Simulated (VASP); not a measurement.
# YSi2Pd2 (I4/mmm) in VASP: density of states with PBEsol

Aim: the density of states of YSi2Pd2 with PBEsol.

All numbers are computed with VASP 6.6.1; they aren't measurements. Logs are shortened: lines on timing, memory, paths and dates and some standing lists are left out, and cuts for length are marked.

## Step 1: The cell of the first run

Symmetry: I4/mmm, No. 139, tetragonal system. Conventional cell: a = 4.119 Å, b = 4.119 Å, c = 9.827 Å, α = 90.00°, β = 90.00°, γ = 90.00°. Within 4.2 Å of Y (site symmetry 4/mmm) lie 10 Si at 3.16 to 3.68 Å and 8 Pd at 3.21 Å and 4 Y at 4.12 Å. Pd (site symmetry -4m2) has 4 Si at 2.40 Å and 4 Pd at 2.91 Å within 3.2 Å. Within 3.2 Å of Si (site symmetry 4mm) lie 4 Pd at 2.40 Å and 1 Si at 2.46 Å and 4 Y at 3.16 Å.

## Step 2: Density of states, PBEsol

The input, POSCAR:

```
YSi2Pd2
1.0
    0.0000000000      4.1185620000      0.0000000000
    4.1185620000      0.0000000000      0.0000000000
    2.0592810000      2.0592810000     -4.9133200000
Y Pd Si
1 2 2
Direct
    0.0000000000      0.0000000000      0.0000000000
    0.7500000000      0.2500000000      0.5000000000
    0.2500000000      0.7500000000      0.5000000000
    0.3750000000      0.3750000000      0.2500000000
    0.6250000000      0.6250000000      0.7500000000
```

The input, INCAR.step1:

```
PREC = Accurate
ENCUT = 520
EDIFF = 1E-6
ISMEAR = 0
SIGMA = 0.2967
LREAL = F
LASPH = T
NELM = 60
ALGO = Normal
ISIF = 2
LWAVE = F
LCHARG = T
LMAXMIX = 4
GGA = PS
NBANDS = 28
```

The input, KPOINTS.step1:

```
regular mesh
0
Gamma
  9 9 9
```

The input, INCAR.step2:

```
PREC = Accurate
ENCUT = 520
EDIFF = 1E-6
ISMEAR = -5
SIGMA = 0.2967
LREAL = F
LASPH = T
NELM = 60
ALGO = Normal
ISIF = 2
LWAVE = F
LCHARG = F
LMAXMIX = 4
GGA = PS
LORBIT = 11
NEDOS = 2001
ICHARG = 11
```

The input, KPOINTS.step2:

```
regular mesh
0
Gamma
  14 14 14
```

Potentials or basis: VASP PAW PBE potentials, release 64 (Y_sv, Pd, Si).

The run is started by

```sh
cat potpaw_PBE.64/Y_sv/POTCAR potpaw_PBE.64/Pd/POTCAR potpaw_PBE.64/Si/POTCAR > POTCAR
cp INCAR.step1 INCAR
cp KPOINTS.step1 KPOINTS
mpirun -np 1 vasp_std > vasp.out
cp INCAR.step2 INCAR
cp KPOINTS.step2 KPOINTS
mpirun -np 1 vasp_std > vasp.out
```

OUTCAR:

```text
PREC = Accurate
   ENCUT = 520
   EDIFF = 1E-6
   ISMEAR = -5
   LREAL = F
   LASPH = T
   NELM = 60
   ISIF = 2
   GGA = PS
   LORBIT = 11
   ICHARG = 11

 ion  position               nearest neighbor table
   1  0.000  0.000  0.000-   5 3.16   5 3.16   5 3.16   4 3.16   5 3.16   4 3.16   4 3.16   4 3.16
                             2 3.21   3 3.21   3 3.21   2 3.21   3 3.21   2 3.21   3 3.21   2 3.21
   2  0.750  0.250  0.500-   4 2.40   4 2.40   5 2.40   5 2.40   3 2.91   3 2.91   3 2.91   3 2.91
                             1 3.21   1 3.21   1 3.21   1 3.21
   3  0.250  0.750  0.500-   4 2.40   4 2.40   5 2.40   5 2.40   2 2.91   2 2.91   2 2.91   2 2.91
                             1 3.21   1 3.21   1 3.21   1 3.21
   4  0.375  0.375  0.250-   2 2.40   3 2.40   3 2.40   2 2.40   5 2.46   1 3.16   1 3.16   1 3.16
                             1 3.16   1 3.68
   5  0.625  0.625  0.750-   3 2.40   2 2.40   2 2.40   3 2.40   4 2.46   1 3.16   1 3.16   1 3.16
                             1 3.16   1 3.68

  LATTYP: Found a body centered tetragonal cell.
 ALAT       =     4.1185620000
 C/A-ratio  =     2.3859395585

  Lattice vectors:

 A1 = (  -2.0592810000,   2.0592810000,   4.9133200000)
 A2 = (   2.0592810000,  -2.0592810000,   4.9133200000)
 A3 = (   2.0592810000,   2.0592810000,  -4.9133200000)

Analysis of symmetry for initial positions (statically):
=====================================================================
 Subroutine PRICEL returns:
 Original cell was already a primitive cell.

 Routine SETGRP: Setting up the symmetry group for a
 body centered tetragonal supercell.

 Subroutine GETGRP returns: Found 16 space group operations
 (whereof 16 operations were pure point group operations)
 out of a pool of 16 trial point group operations.

The static configuration has the point symmetry D_4h.

Analysis of symmetry for dynamics (positions and initial velocities):
=====================================================================
 Subroutine PRICEL returns:
 Original cell was already a primitive cell.

 Routine SETGRP: Setting up the symmetry group for a
 body centered tetragonal supercell.

 Subroutine GETGRP returns: Found 16 space group operations
 (whereof 16 operations were pure point group operations)
 out of a pool of 16 trial point group operations.

The dynamic configuration has the point symmetry D_4h.

 Subroutine INISYM returns: Found 16 space group operations
 (whereof 16 operations are pure point group operations),
[... 109 lines left out ...]
   NFREE  =      0    steps in history (QN), initial steepest desc. (CG)
   ISIF   =      2    stress and relaxation
   ISYM   =      2    0-nonsym 1-usesym 2-fastsym
   POTIM  = 0.5000    time-step for ionic-motion
   TEBEG  =    0.0;   TEEND  =   0.0 temperature during run
   PSTRESS=    0.0 pullay stress
   NELECT =      39.0000    total number of electrons
   NUPDOWN=      -1.0000    fix difference up-down
   EMIN   =  10.00;   EMAX   =-10.00  energy-range for DOS
   EFERMI =   0.00;   METHOD = LEGACY
   ISMEAR =    -5;   SIGMA  =   0.30  broadening in eV -4-tet -1-fermi 0-gaus
   EFERMI_NEDOS =   21; number of points for ismear=-14 and -15
   IALGO  =     38    algorithm
   IMIX   =      4    mixing-type and parameters
     AMIX     =   0.40;   BMIX     =  1.00
     AMIX_MAG =   1.60;   BMIX_MAG =  1.00
  volume/ion in A,a.u.               =      16.67       112.48
  Fermi-wavevector in a.u.,A,eV,Ry     =   1.270987  2.401816 21.978943  1.615407
  Thomas-Fermi vector in A             =   2.403944
   LORBIT       =     11    0 simple, 1 ext, 2 COOP (PROOUT), +10 PAW based schemes
   GGA     = PS    functional components
   LHFCALC =     F    Hartree Fock is set to
   AEXX    =    0.0000 exact exchange contribution
   IVDW    =     0    specifies the selected vdW correction
   LEPSILON=     F    determine dielectric tensor
   LRPA    =     F    only Hartree local field effects (RPA)
 non-spin polarized calculation
 Fermi weights with tetrahedron method with Bloechl corrections
  energy-cutoff  :      520.00
  volume of cell :       83.34
 maximum number of plane-waves:      2266

 number of electron      39.0000000 magnetization

 Free energy of the ion-electron system (eV)
  ---------------------------------------------------
  ext. energy  EPLUGINS =         0.00000000
  ---------------------------------------------------
  free energy    TOTEN  =       -35.23628230 eV

  energy without entropy =      -35.23628230  energy(sigma->0) =      -35.23628230

 E-fermi :   8.4311     XC(G=0): -11.7577

 val. band max:        8.4422984509   @ k =  -0.0714   0.3571   0.1429
 cond. band min:       8.3864326747   @ k =  -0.2143   0.2143   0.0000
 fundamental gap:     -0.0558657762
 Fermi energy:         8.4311109331

 k-point     1 :       0.0000    0.0000    0.0000
  band No.  band energies     occupation
      1     -33.9551      2.00000
      2     -14.0324      2.00000
      3     -13.9495      2.00000
      4     -13.9495      2.00000
      5      -2.4414      2.00000
      6       0.3517      2.00000
[... 613 lines left out ...]
     22      11.1669      0.00000
     23      11.5603      0.00000

 [... further k-points ...]
[... 5 lines left out ...]
  --------------------------------------------------------------------------------------
  -------------------------------------------------------------------------------------
  Total        1.5559965      1.5559965     -0.0008212      0.0000000     -0.0000000      0.0000000
  in kB       29.9125143     29.9125143     -0.0157877      0.0000000     -0.0000000      0.0000000
  external PRESSURE =      19.9364137 kB  Pullay stress =       0.0000000 kB

 VOLUME and BASIS-vectors are now :
 -----------------------------------------------------------------------------
  energy-cutoff  :      520.00
  volume of cell :       83.34
      direct lattice vectors                 reciprocal lattice vectors
     0.000000000  4.118562000  0.000000000     0.000000000  0.242803192  0.101764184
     4.118562000  0.000000000  0.000000000     0.242803192  0.000000000  0.101764184
     2.059281000  2.059281000 -4.913320000     0.000000000  0.000000000 -0.203528368

 POSITION                                       TOTAL-FORCE (eV/Angst)
 -----------------------------------------------------------------------------------
      0.00000      0.00000      0.00000        -0.000000     -0.000000     -0.000000
      2.05928      4.11856     -2.45666         0.000000      0.000000     -0.000000
      4.11856      2.05928     -2.45666        -0.000000     -0.000000     -0.000000
      2.05928      2.05928     -1.22833         0.000000      0.000000      1.249319
      4.11856      4.11856     -3.68499        -0.000000     -0.000000     -1.249319
 -----------------------------------------------------------------------------------
    total drift:                               -0.000000     -0.000000     -0.000000

  FREE ENERGIE OF THE ION-ELECTRON SYSTEM (eV)
  ---------------------------------------------------
  free  energy   TOTEN  =       -35.2362822990 eV

  energy  without entropy=      -35.2362822990  energy(sigma->0) =      -35.23628230

 total charge

# of ion       s       p       d       f       tot
--------------------------------------------------
    1        2.158   6.331   0.964   0.034   9.487
    2        0.549   0.701   8.602   0.000   9.852
    3        0.549   0.701   8.602   0.000   9.852
    4        0.746   0.890   0.000   0.000   1.635
    5        0.746   0.890   0.000   0.000   1.635
--------------------------------------------------
tot          4.747   9.513  18.168   0.034  32.462
```

OUTCAR.step1:

```text
PREC = Accurate
   ENCUT = 520
   EDIFF = 1E-6
   ISMEAR = 0
   LREAL = F
[... 982 lines left out ...]
      2.05928      4.11856     -2.45666        -0.000000     -0.000000      0.000000
      4.11856      2.05928     -2.45666         0.000000      0.000000      0.000000
      2.05928      2.05928     -1.22833         0.000000      0.000000      1.248262
      4.11856      4.11856     -3.68499        -0.000000     -0.000000     -1.248262
 -----------------------------------------------------------------------------------
    total drift:                                0.000000     -0.000000     -0.000000

  FREE ENERGIE OF THE ION-ELECTRON SYSTEM (eV)
  ---------------------------------------------------
  free  energy   TOTEN  =       -35.2884038294 eV

  energy  without entropy=      -35.1856014787  energy(sigma->0) =      -35.23700265
```

OSZICAR.step1:

```text
N       E                     dE             d eps       ncg     rms          rms(c)
DAV:   1     0.191661410480E+03    0.19166E+03   -0.18787E+04  4200   0.131E+03
DAV:   2    -0.280511874809E+02   -0.21971E+03   -0.21128E+03  4516   0.291E+02
DAV:   3    -0.372574241215E+02   -0.92062E+01   -0.90864E+01  6076   0.509E+01
DAV:   4    -0.374505902753E+02   -0.19317E+00   -0.19262E+00  5896   0.661E+00
DAV:   5    -0.374536995288E+02   -0.31093E-02   -0.31088E-02  5564   0.749E-01    0.319E+01
DAV:   6    -0.358144823192E+02    0.16392E+01   -0.92143E+00  4848   0.224E+01    0.187E+01
DAV:   7    -0.354779798190E+02    0.33650E+00   -0.34562E+00  5252   0.139E+01    0.129E+01
DAV:   8    -0.352981688042E+02    0.17981E+00   -0.68714E-01  5184   0.616E+00    0.312E+00
DAV:   9    -0.352901531730E+02    0.80156E-02   -0.80517E-02  4704   0.146E+00    0.909E-01
DAV:  10    -0.352884403367E+02    0.17128E-02   -0.15070E-02  4892   0.884E-01    0.248E-01
DAV:  11    -0.352884032574E+02    0.37079E-04   -0.60374E-04  4948   0.202E-01    0.828E-02
DAV:  12    -0.352884047715E+02   -0.15141E-05   -0.34833E-05  5284   0.408E-02    0.181E-02
DAV:  13    -0.352884038294E+02    0.94206E-06   -0.25541E-06  4296   0.119E-02
   1 F= -.35288404E+02 E0= -.35237003E+02  d E =-.102802E+00
```

Run time: 5.1 min. Hardware: 1 thread of Intel Xeon Platinum 8375C at 2.90GHz (Ice Lake), shared host; peak memory 0.61 GiB.

What came out:

* Valence electrons inside the program's atomic spheres: Y 9.49; Pd 9.85; Si 1.64

Levels at points of the mesh, in eV from the Fermi level:
```
           k point  band 17  band 18  band 19  band 20  band 21  band 22
(0.00, 0.00, 0.00)    -1.54    -1.34    -1.34    -0.40     1.83     1.83
(0.50, 0.00, 0.00)    -2.84    -1.92    -0.36     1.56     1.70     2.60
(0.50, 0.50, 0.00)    -3.04    -2.03    -1.37    -0.82    -0.60     3.23
(0.00, 0.00, 0.50)    -1.12    -1.12     0.25     0.73     2.40     3.17
```

Caveat: the PAW data sets were made with another functional, which shifts forces and pressure a little; tetrahedron occupations give inexact forces and stress in metals.
